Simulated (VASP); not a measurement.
# BaNbNO2 (P4/mmm) in VASP: a series of runs

BaNbNO2 is run at these levels: PBEsol; tasks: single point.

All numbers are computed with VASP 6.6.1; they aren't measurements. Logs are shortened: lines on timing, memory, paths and dates and some standing lists are left out, and cuts for length are marked.

## 1. The cell of the first run

It takes space group P4/mmm (No. 123, tetragonal). Conventional cell: a = 4.113 Å, b = 4.113 Å, c = 4.095 Å, α = 90.00°, β = 90.00°, γ = 90.00°. Within 3.8 Å of Ba (site symmetry 4/mmm) lie 8 O at 2.90 Å and 4 N at 2.91 Å and 8 Nb at 3.56 Å. Nb (site symmetry 4/mmm) has 2 N at 2.05 Å and 4 O at 2.06 Å within 2.7 Å. Within 2.7 Å of N (site symmetry 4/mmm) lie 2 Nb at 2.05 Å. O (site symmetry mmm) has 2 Nb at 2.06 Å within 2.7 Å.

## 2. Single point, PBEsol

Input file INCAR:

```
SYSTEM = BaNbNO2
PREC = Accurate
ENCUT = 520
EDIFF = 1E-6
ISMEAR = -1
SIGMA = 0.1
LREAL = .FALSE.
LASPH = .TRUE.
NELM = 80
ALGO = Normal
ISIF = 2
LWAVE = .FALSE.
LCHARG = .FALSE.
GGA = PS
NBANDS = 28
```

Input file KPOINTS:

```
Automatic mesh
0
G
  6 6 6
  0 0 0
```

Input file POSCAR:

```
BaNbNO2
1.0
    4.1126552552      0.0000000000      0.0000000000
    0.0000000000      4.1126552552      0.0000000000
    0.0000000000      0.0000000000      4.0951056900
Ba Nb N O
1 1 1 2
Direct
    0.0000000000      0.0000000000      0.0000000000
    0.5000000000      0.5000000000      0.5000000000
    0.5000000000      0.5000000000      0.0000000000
    0.0000000000      0.5000000000      0.5000000000
    0.5000000000      0.0000000000      0.5000000000
```

Potentials or basis: VASP PAW PBE potentials, release 64 (Ba_sv, Nb_sv, N, O).

Launch:

```bash
$ cat potpaw_PBE.64/Ba_sv/POTCAR potpaw_PBE.64/Nb_sv/POTCAR potpaw_PBE.64/N/POTCAR potpaw_PBE.64/O/POTCAR > POTCAR
$ mpirun -np 1 vasp_std > vasp.out
```

OUTCAR:

```text
SYSTEM = BaNbNO2
   PREC = Accurate
   ENCUT = 520
   EDIFF = 1E-6
   ISMEAR = -1
   LREAL = .FALSE.
   LASPH = .TRUE.
   NELM = 80
   ISIF = 2
   GGA = PS

 ion  position               nearest neighbor table
   1  0.000  0.000  0.000-   4 2.90   5 2.90   4 2.90   5 2.90   4 2.90   4 2.90   5 2.90   5 2.90
                             3 2.91   3 2.91   3 2.91   3 2.91   2 3.56   2 3.56   2 3.56   2 3.56
   2  0.500  0.500  0.500-   3 2.05   3 2.05   5 2.06   4 2.06   5 2.06   4 2.06   1 3.56   1 3.56
                             1 3.56   1 3.56   1 3.56   1 3.56   1 3.56   1 3.56
   3  0.500  0.500  0.000-   2 2.05   2 2.05   1 2.91   1 2.91   1 2.91   1 2.91
   4  0.000  0.500  0.500-   2 2.06   2 2.06   1 2.90   1 2.90   1 2.90   1 2.90
   5  0.500  0.000  0.500-   2 2.06   2 2.06   1 2.90   1 2.90   1 2.90   1 2.90

  LATTYP: Found a simple tetragonal cell.
 ALAT       =     4.1126552552
 C/A-ratio  =     0.9957327896

  Lattice vectors:

 A1 = (   4.1126552552,   0.0000000000,   0.0000000000)
 A2 = (   0.0000000000,   4.1126552552,   0.0000000000)
 A3 = (   0.0000000000,   0.0000000000,   4.0951056900)

Analysis of symmetry for initial positions (statically):
=====================================================================
 Subroutine PRICEL returns:
 Original cell was already a primitive cell.

 Routine SETGRP: Setting up the symmetry group for a
 simple tetragonal supercell.

 Subroutine GETGRP returns: Found 16 space group operations
 (whereof 16 operations were pure point group operations)
 out of a pool of 16 trial point group operations.

The static configuration has the point symmetry D_4h.

Analysis of symmetry for dynamics (positions and initial velocities):
=====================================================================
 Subroutine PRICEL returns:
 Original cell was already a primitive cell.

 Routine SETGRP: Setting up the symmetry group for a
 simple tetragonal supercell.

 Subroutine GETGRP returns: Found 16 space group operations
 (whereof 16 operations were pure point group operations)
 out of a pool of 16 trial point group operations.

The dynamic configuration has the point symmetry D_4h.

 Subroutine INISYM returns: Found 16 space group operations
 (whereof 16 operations are pure point group operations),
 and found     1 'primitive' translations

----------------------------------------------------------------------------------------

                                     Primitive cell

  volume of cell :      69.2643

  direct lattice vectors                    reciprocal lattice vectors
     4.112655255  0.000000000  0.000000000     0.243151915  0.000000000  0.000000000
     0.000000000  4.112655255  0.000000000     0.000000000  0.243151915  0.000000000
     0.000000000  0.000000000  4.095105690     0.000000000  0.000000000  0.244193942

  length of vectors
     4.112655255  4.112655255  4.095105690     0.243151915  0.243151915  0.244193942

  position of ions in fractional coordinates (direct lattice)
     0.000000000  0.000000000  0.000000000
     0.500000000  0.500000000  0.500000000
     0.500000000  0.500000000  0.000000000
     0.000000000  0.500000000  0.500000000
     0.500000000  0.000000000  0.500000000

  ion indices of the primitive-cell ions
   primitive index   ion index
                 1           1
                 2           2
                 3           3
                 4           4
                 5           5

----------------------------------------------------------------------------------------

 KPOINTS: Automatic mesh

Automatic generation of k-mesh.
 Grid dimensions read from file:
 generate k-points for:    6    6    6

 Generating k-lattice:

  Cartesian coordinates                     Fractional coordinates (reciprocal lattice)
     0.040525319  0.000000000  0.000000000     0.166666667  0.000000000  0.000000000
     0.000000000  0.040525319  0.000000000     0.000000000  0.166666667  0.000000000
     0.000000000  0.000000000  0.040698990     0.000000000  0.000000000  0.166666667

  Length of vectors
     0.040525319  0.040525319  0.040698990

  Shift w.r.t. Gamma in fractional coordinates (k-lattice)
     0.000000000  0.000000000  0.000000000

 Subroutine IBZKPT returns following result:
 ===========================================

 Found     40 irreducible k-points:

 Following reciprocal coordinates:
            Coordinates               Weight
  0.000000  0.000000  0.000000      1.000000
  0.166667  0.000000  0.000000      4.000000
  0.333333  0.000000  0.000000      4.000000
  0.500000  0.000000  0.000000      2.000000
  0.166667  0.166667  0.000000      4.000000
  0.333333  0.166667  0.000000      8.000000
[... 16 lines left out ...]
  0.333333  0.000000  0.333333      8.000000
  0.500000  0.000000  0.333333      4.000000
 [... further k-points ...]
   k-points           NKPTS =     40   k-points in BZ     NKDIM =     40   number of bands    NBANDS=     28
   number of dos      NEDOS =    301   number of ions     NIONS =      5
   total plane-waves  NPLWV =  30720
   dimension x,y,z NGX =    32 NGY =   32 NGZ =   30
   dimension x,y,z NGXF=    64 NGYF=   64 NGZF=   60
   ions per type =               1   1   1   2
   NGX,Y,Z   is equivalent  to a cutoff of  12.94, 12.94, 12.18 a.u.
   NGXF,Y,Z  is equivalent  to a cutoff of  25.87, 25.87, 24.36 a.u.
 SYSTEM =  BaNbNO2
   PREC   = accura    normal or accurate (medium, high low for compatibility)
   ISTART =      0    job   : 0-new  1-cont  2-samecut
   ICHARG =      2    charge: 1-file 2-atom 10-const
   ISPIN  =      1    spin polarized calculation?
   LNONCOLLINEAR =      F non collinear calculations
   LSORBIT =      F    spin-orbit coupling
   LASPH  =      T    aspherical Exc in radial PAW
   ENCUT  =  520.0 eV  38.22 Ry    6.18 a.u.   7.65  7.65  7.61*2*pi/ulx,y,z
   NELM   =     80;   NELMIN=  2; NELMDL= -5     # of ELM steps
   EDIFF  = 0.1E-05   stopping-criterion for ELM
   LREAL  =      F    real-space projection
   EDIFFG = 0.1E-04   stopping-criterion for IOM
   NSW    =      0    number of steps for IOM
   IBRION =     -1    ionic relax: 0-MD 1-quasi-New 2-CG
   NFREE  =      0    steps in history (QN), initial steepest desc. (CG)
   ISIF   =      2    stress and relaxation
   ISYM   =      2    0-nonsym 1-usesym 2-fastsym
   POTIM  = 0.5000    time-step for ionic-motion
   TEBEG  =    0.0;   TEEND  =   0.0 temperature during run
   PSTRESS=    0.0 pullay stress
   NELECT =      40.0000    total number of electrons
   NUPDOWN=      -1.0000    fix difference up-down
   EMIN   =  10.00;   EMAX   =-10.00  energy-range for DOS
   EFERMI =   0.00;   METHOD = LEGACY
   ISMEAR =    -1;   SIGMA  =   0.10  broadening in eV -4-tet -1-fermi 0-gaus
   EFERMI_NEDOS =   21; number of points for ismear=-14 and -15
   IALGO  =     38    algorithm
   IMIX   =      4    mixing-type and parameters
     AMIX     =   0.40;   BMIX     =  1.00
     AMIX_MAG =   1.60;   BMIX_MAG =  1.00
  volume/ion in A,a.u.               =      13.85        93.48
  Fermi-wavevector in a.u.,A,eV,Ry     =   1.363300  2.576264 25.287627  1.858588
  Thomas-Fermi vector in A             =   2.489715
   LORBIT       =      0    0 simple, 1 ext, 2 COOP (PROOUT), +10 PAW based schemes
   GGA     = PS    functional components
   LHFCALC =     F    Hartree Fock is set to
   AEXX    =    0.0000 exact exchange contribution
   IVDW    =     0    specifies the selected vdW correction
   LEPSILON=     F    determine dielectric tensor
   LRPA    =     F    only Hartree local field effects (RPA)
 non-spin polarized calculation
  energy-cutoff  :      520.00
  volume of cell :       69.26
 maximum number of plane-waves:      1878
 NGX is ok and might be reduce to    32
   NGX = 15   NGY = 15   NGZ = 15

 number of electron      40.0000009 magnetization

 Free energy of the ion-electron system (eV)
  ---------------------------------------------------
  ext. energy  EPLUGINS =         0.00000000
  ---------------------------------------------------
  free energy    TOTEN  =       -43.51855366 eV

  energy without entropy =      -43.50117652  energy(sigma->0) =      -43.50986509

 E-fermi :   5.6356     XC(G=0): -11.4459

 val. band max:        5.6211435417   @ k =   0.0000   0.0000   0.1667
 cond. band min:       5.6920300650   @ k =   0.0000   0.0000   0.0000
 fundamental gap:      0.0708865233
 Fermi energy:         5.6355958242

 k-point     1 :       0.0000    0.0000    0.0000
  band No.  band energies     occupation
      1     -50.0001      2.00000
      2     -26.2164      2.00000
      3     -26.2164      2.00000
      4     -25.9080      2.00000
      5     -20.6215      2.00000
      6     -12.7753      2.00000
[... 20 lines left out ...]
     27       9.7714      0.00000
     28      11.7986      0.00000

 k-point     2 :       0.1667    0.0000    0.0000
  band No.  band energies     occupation
      1     -49.9997      2.00000
      2     -26.2459      2.00000
      3     -26.2154      2.00000
      4     -25.9070      2.00000
      5     -20.5997      2.00000
      6     -12.7368      2.00000
[... 20 lines left out ...]
     27      10.6232      0.00000
     28      12.3167      0.00000

 k-point     3 :       0.3333    0.0000    0.0000
  band No.  band energies     occupation
      1     -49.9988      2.00000
      2     -26.3041      2.00000
      3     -26.2134      2.00000
      4     -25.9049      2.00000
      5     -20.5560      2.00000
      6     -12.7852      2.00000
[... 20 lines left out ...]
     27      12.0130      0.00000
     28      12.0604      0.00000

 k-point     4 :       0.5000    0.0000    0.0000
  band No.  band energies     occupation
      1     -49.9984      2.00000
      2     -26.3327      2.00000
      3     -26.2124      2.00000
      4     -25.9040      2.00000
      5     -20.5340      2.00000
      6     -12.8230      2.00000
[... 20 lines left out ...]
     27      11.8626      0.00000
     28      12.5362      0.00000

 k-point     5 :       0.1667    0.1667    0.0000
  band No.  band energies     occupation
      1     -49.9993      2.00000
      2     -26.2456      2.00000
      3     -26.2439      2.00000
      4     -25.9060      2.00000
      5     -20.5805      2.00000
      6     -12.5918      2.00000
[... 20 lines left out ...]
     27      10.7333      0.00000
     28      12.3733      0.00000

 k-point     6 :       0.3333    0.1667    0.0000
  band No.  band energies     occupation
      1     -49.9984      2.00000
      2     -26.3024      2.00000
      3     -26.2422      2.00000
      4     -25.9040      2.00000
      5     -20.5419      2.00000
      6     -12.5806      2.00000
[... 463 lines left out ...]
      5     -20.5488      2.00000
      6     -13.0111      2.00000
[... 20 lines left out ...]
     27      11.5723      0.00000
     28      12.0335      0.00000

 k-point    22 :       0.1667    0.0000    0.3333
  band No.  band energies     occupation
      1     -49.9987      2.00000
      2     -26.2423      2.00000
      3     -26.2125      2.00000
      4     -25.9547      2.00000
      5     -20.5357      2.00000
      6     -12.8979      2.00000
[... 20 lines left out ...]
     27      11.8790      0.00000
     28      12.5712      0.00000

 k-point    23 :       0.3333    0.0000    0.3333
  band No.  band energies     occupation
      1     -49.9979      2.00000
      2     -26.2991      2.00000
      3     -26.2107      2.00000
      4     -25.9513      2.00000
      5     -20.5092      2.00000
      6     -12.7660      2.00000
[... 20 lines left out ...]
     27      12.5058      0.00000
     28      13.0292      0.00000

 k-point    24 :       0.5000    0.0000    0.3333
  band No.  band energies     occupation
      1     -49.9974      2.00000
      2     -26.3271      2.00000
      3     -26.2097      2.00000
      4     -25.9496      2.00000
      5     -20.4959      2.00000
      6     -12.7311      2.00000
[... 20 lines left out ...]
     27      12.9940      0.00000
     28      13.1097      0.00000

 [... further k-points ...]

------------------------ aborting loop because EDIFF is reached ----------------------------------------

  FORCE on cell =-STRESS in cart. coord.  units (eV):
  Direction    XX          YY          ZZ          XY          YZ          ZX
  --------------------------------------------------------------------------------------
  -------------------------------------------------------------------------------------
  Total       -0.8334113     -0.8334113     -0.5225445      0.0000000      0.0000000     -0.0000000
  in kB      -19.2779227    -19.2779227    -12.0871567      0.0000000      0.0000000     -0.0000000
  external PRESSURE =     -16.8810007 kB  Pullay stress =       0.0000000 kB

 VOLUME and BASIS-vectors are now :
 -----------------------------------------------------------------------------
  energy-cutoff  :      520.00
  volume of cell :       69.26
      direct lattice vectors                 reciprocal lattice vectors
     4.112655255  0.000000000  0.000000000     0.243151915  0.000000000  0.000000000
     0.000000000  4.112655255  0.000000000     0.000000000  0.243151915  0.000000000
     0.000000000  0.000000000  4.095105690     0.000000000  0.000000000  0.244193942

 POSITION                                       TOTAL-FORCE (eV/Angst)
 -----------------------------------------------------------------------------------
      0.00000      0.00000      0.00000         0.000000      0.000000      0.000000
      2.05633      2.05633      2.04755         0.000000      0.000000      0.000000
      2.05633      2.05633      0.00000         0.000000      0.000000      0.000000
      0.00000      2.05633      2.04755         0.000000      0.000000      0.000000
      2.05633      0.00000      2.04755         0.000000      0.000000      0.000000
 -----------------------------------------------------------------------------------
    total drift:                                0.000000     -0.000000     -0.000000

  FREE ENERGIE OF THE ION-ELECTRON SYSTEM (eV)
  ---------------------------------------------------
  free  energy   TOTEN  =       -43.5185536622 eV

  energy  without entropy=      -43.5011765227  energy(sigma->0) =      -43.50986509
```

It took 55 s on 1 thread of Intel Xeon Platinum 8259CL at 2.50GHz (Skylake/Cascade Lake), shared host; peak memory 0.24 GiB.

What came out:

* Free energy: -43.5186 eV
* Pressure: -1.7 GPa
* Band gap on the k mesh: 0.06 eV (least direct gap 0.13 eV)

Levels at points of the mesh, in eV from the valence-band top:
```
           k point  band 16  band 17  band 18  band 19  band 20  band 21  band 22  band 23  band 24  band 25
(0.00, 0.00, 0.00)    -2.55    -2.55    -0.29    -0.29     0.00     0.13     0.19     0.19     3.35     3.39
(0.50, 0.00, 0.00)    -3.71    -3.53    -1.80    -1.12    -0.08     0.44     2.50     2.68     4.26     5.27
(0.50, 0.50, 0.00)    -4.51    -1.99    -0.42    -0.42    -0.39     2.71     2.71     3.34     6.08     6.22
(0.00, 0.00, 0.50)    -3.42    -2.61    -2.61    -2.35    -2.35     0.24     3.75     4.00     4.00     5.31
(0.50, 0.00, 0.50)    -3.26    -3.19    -2.79    -2.63    -0.48     2.53     3.87     3.90     4.55     6.36
(0.50, 0.50, 0.50)    -4.01    -4.01    -1.92    -0.28    -0.28     3.65     4.57     4.57     4.69     4.69
```

Caveat: the smearing spreads over this small gap; semilocal functionals underestimate gaps, and a narrow one can read as zero; the PAW data sets were made with another functional, which shifts forces and pressure a little; spin-orbit coupling is left out, which moves the levels of the heavy elements.

## 3. Single point, PBEsol

This run uses another cell than the first one, of 14.43 Å³/atom.

Input file INCAR:

```
SYSTEM = BaNbNO2
PREC = Accurate
ENCUT = 520
EDIFF = 1E-6
ISMEAR = -1
SIGMA = 0.1
LREAL = .False.
LASPH = .True.
NELM = 100
ALGO = Normal
ISIF = 2
LWAVE = .False.
LCHARG = .True.
GGA = PS
LELF = .True.
LVHAR = .True.
NBANDS = 28
```

Input file KPOINTS:

```
regular mesh
0
Gamma
  6 6 6
  0 0 0
```

Edit POSCAR of step 2 so:

```diff
@@ -2,5 +2,5 @@
 1.0
-    4.1126552552      0.0000000000      0.0000000000
-    0.0000000000      4.1126552552      0.0000000000
-    0.0000000000      0.0000000000      4.0951056900
+    4.1690000000      0.0000000000      0.0000000000
+    0.0000000000      4.1690000000      0.0000000000
+    0.0000000000      0.0000000000      4.1512100000
 Ba Nb N O
```

Potentials or basis: VASP PAW PBE potentials, release 64 (Ba_sv, Nb_sv, N, O).

Launch:

```bash
$ cat potpaw_PBE.64/Ba_sv/POTCAR potpaw_PBE.64/Nb_sv/POTCAR potpaw_PBE.64/N/POTCAR potpaw_PBE.64/O/POTCAR > POTCAR
$ mpirun -np 1 vasp_std > vasp.out
```

It took 53 s on 1 thread of Intel Xeon Platinum 8259CL at 2.50GHz (Skylake/Cascade Lake), shared host; peak memory 0.23 GiB.

It converged, with:

* Free energy: -43.4278 eV
* Pressure: -8.5 GPa
* Band gap on the k mesh: 0.05 eV (least direct gap 0.06 eV)

Levels at points of the mesh, in eV from the valence-band top:
| k point | band 16 | band 17 | band 18 | band 19 | band 20 | band 21 | band 22 | band 23 | band 24 | band 25 |
| --- | --- | --- | --- | --- | --- | --- | --- | --- | --- | --- |
| (0.00, 0.00, 0.00) | -2.46 | -2.46 | -0.27 | -0.27 | 0.00 | 0.06 | 0.19 | 0.19 | 3.28 | 3.36 |
| (0.50, 0.00, 0.00) | -3.55 | -3.49 | -1.70 | -1.04 | -0.15 | 0.42 | 2.33 | 2.52 | 3.92 | 5.15 |
| (0.50, 0.50, 0.00) | -4.30 | -1.91 | -0.47 | -0.44 | -0.44 | 2.55 | 2.55 | 3.14 | 5.74 | 6.06 |
| (0.00, 0.00, 0.50) | -3.31 | -2.55 | -2.55 | -2.26 | -2.26 | 0.22 | 3.43 | 3.79 | 3.79 | 5.21 |
| (0.50, 0.00, 0.50) | -3.17 | -3.08 | -2.73 | -2.57 | -0.45 | 2.36 | 3.69 | 3.69 | 4.22 | 6.15 |
| (0.50, 0.50, 0.50) | -3.94 | -3.94 | -1.84 | -0.27 | -0.27 | 3.41 | 4.31 | 4.31 | 4.60 | 4.60 |

Caveat: the cell stands under tension; semilocal functionals underestimate gaps, and a narrow one can read as zero; the PAW data sets were made with another functional, which shifts forces and pressure a little; spin-orbit coupling is left out, which moves the levels of the heavy elements.
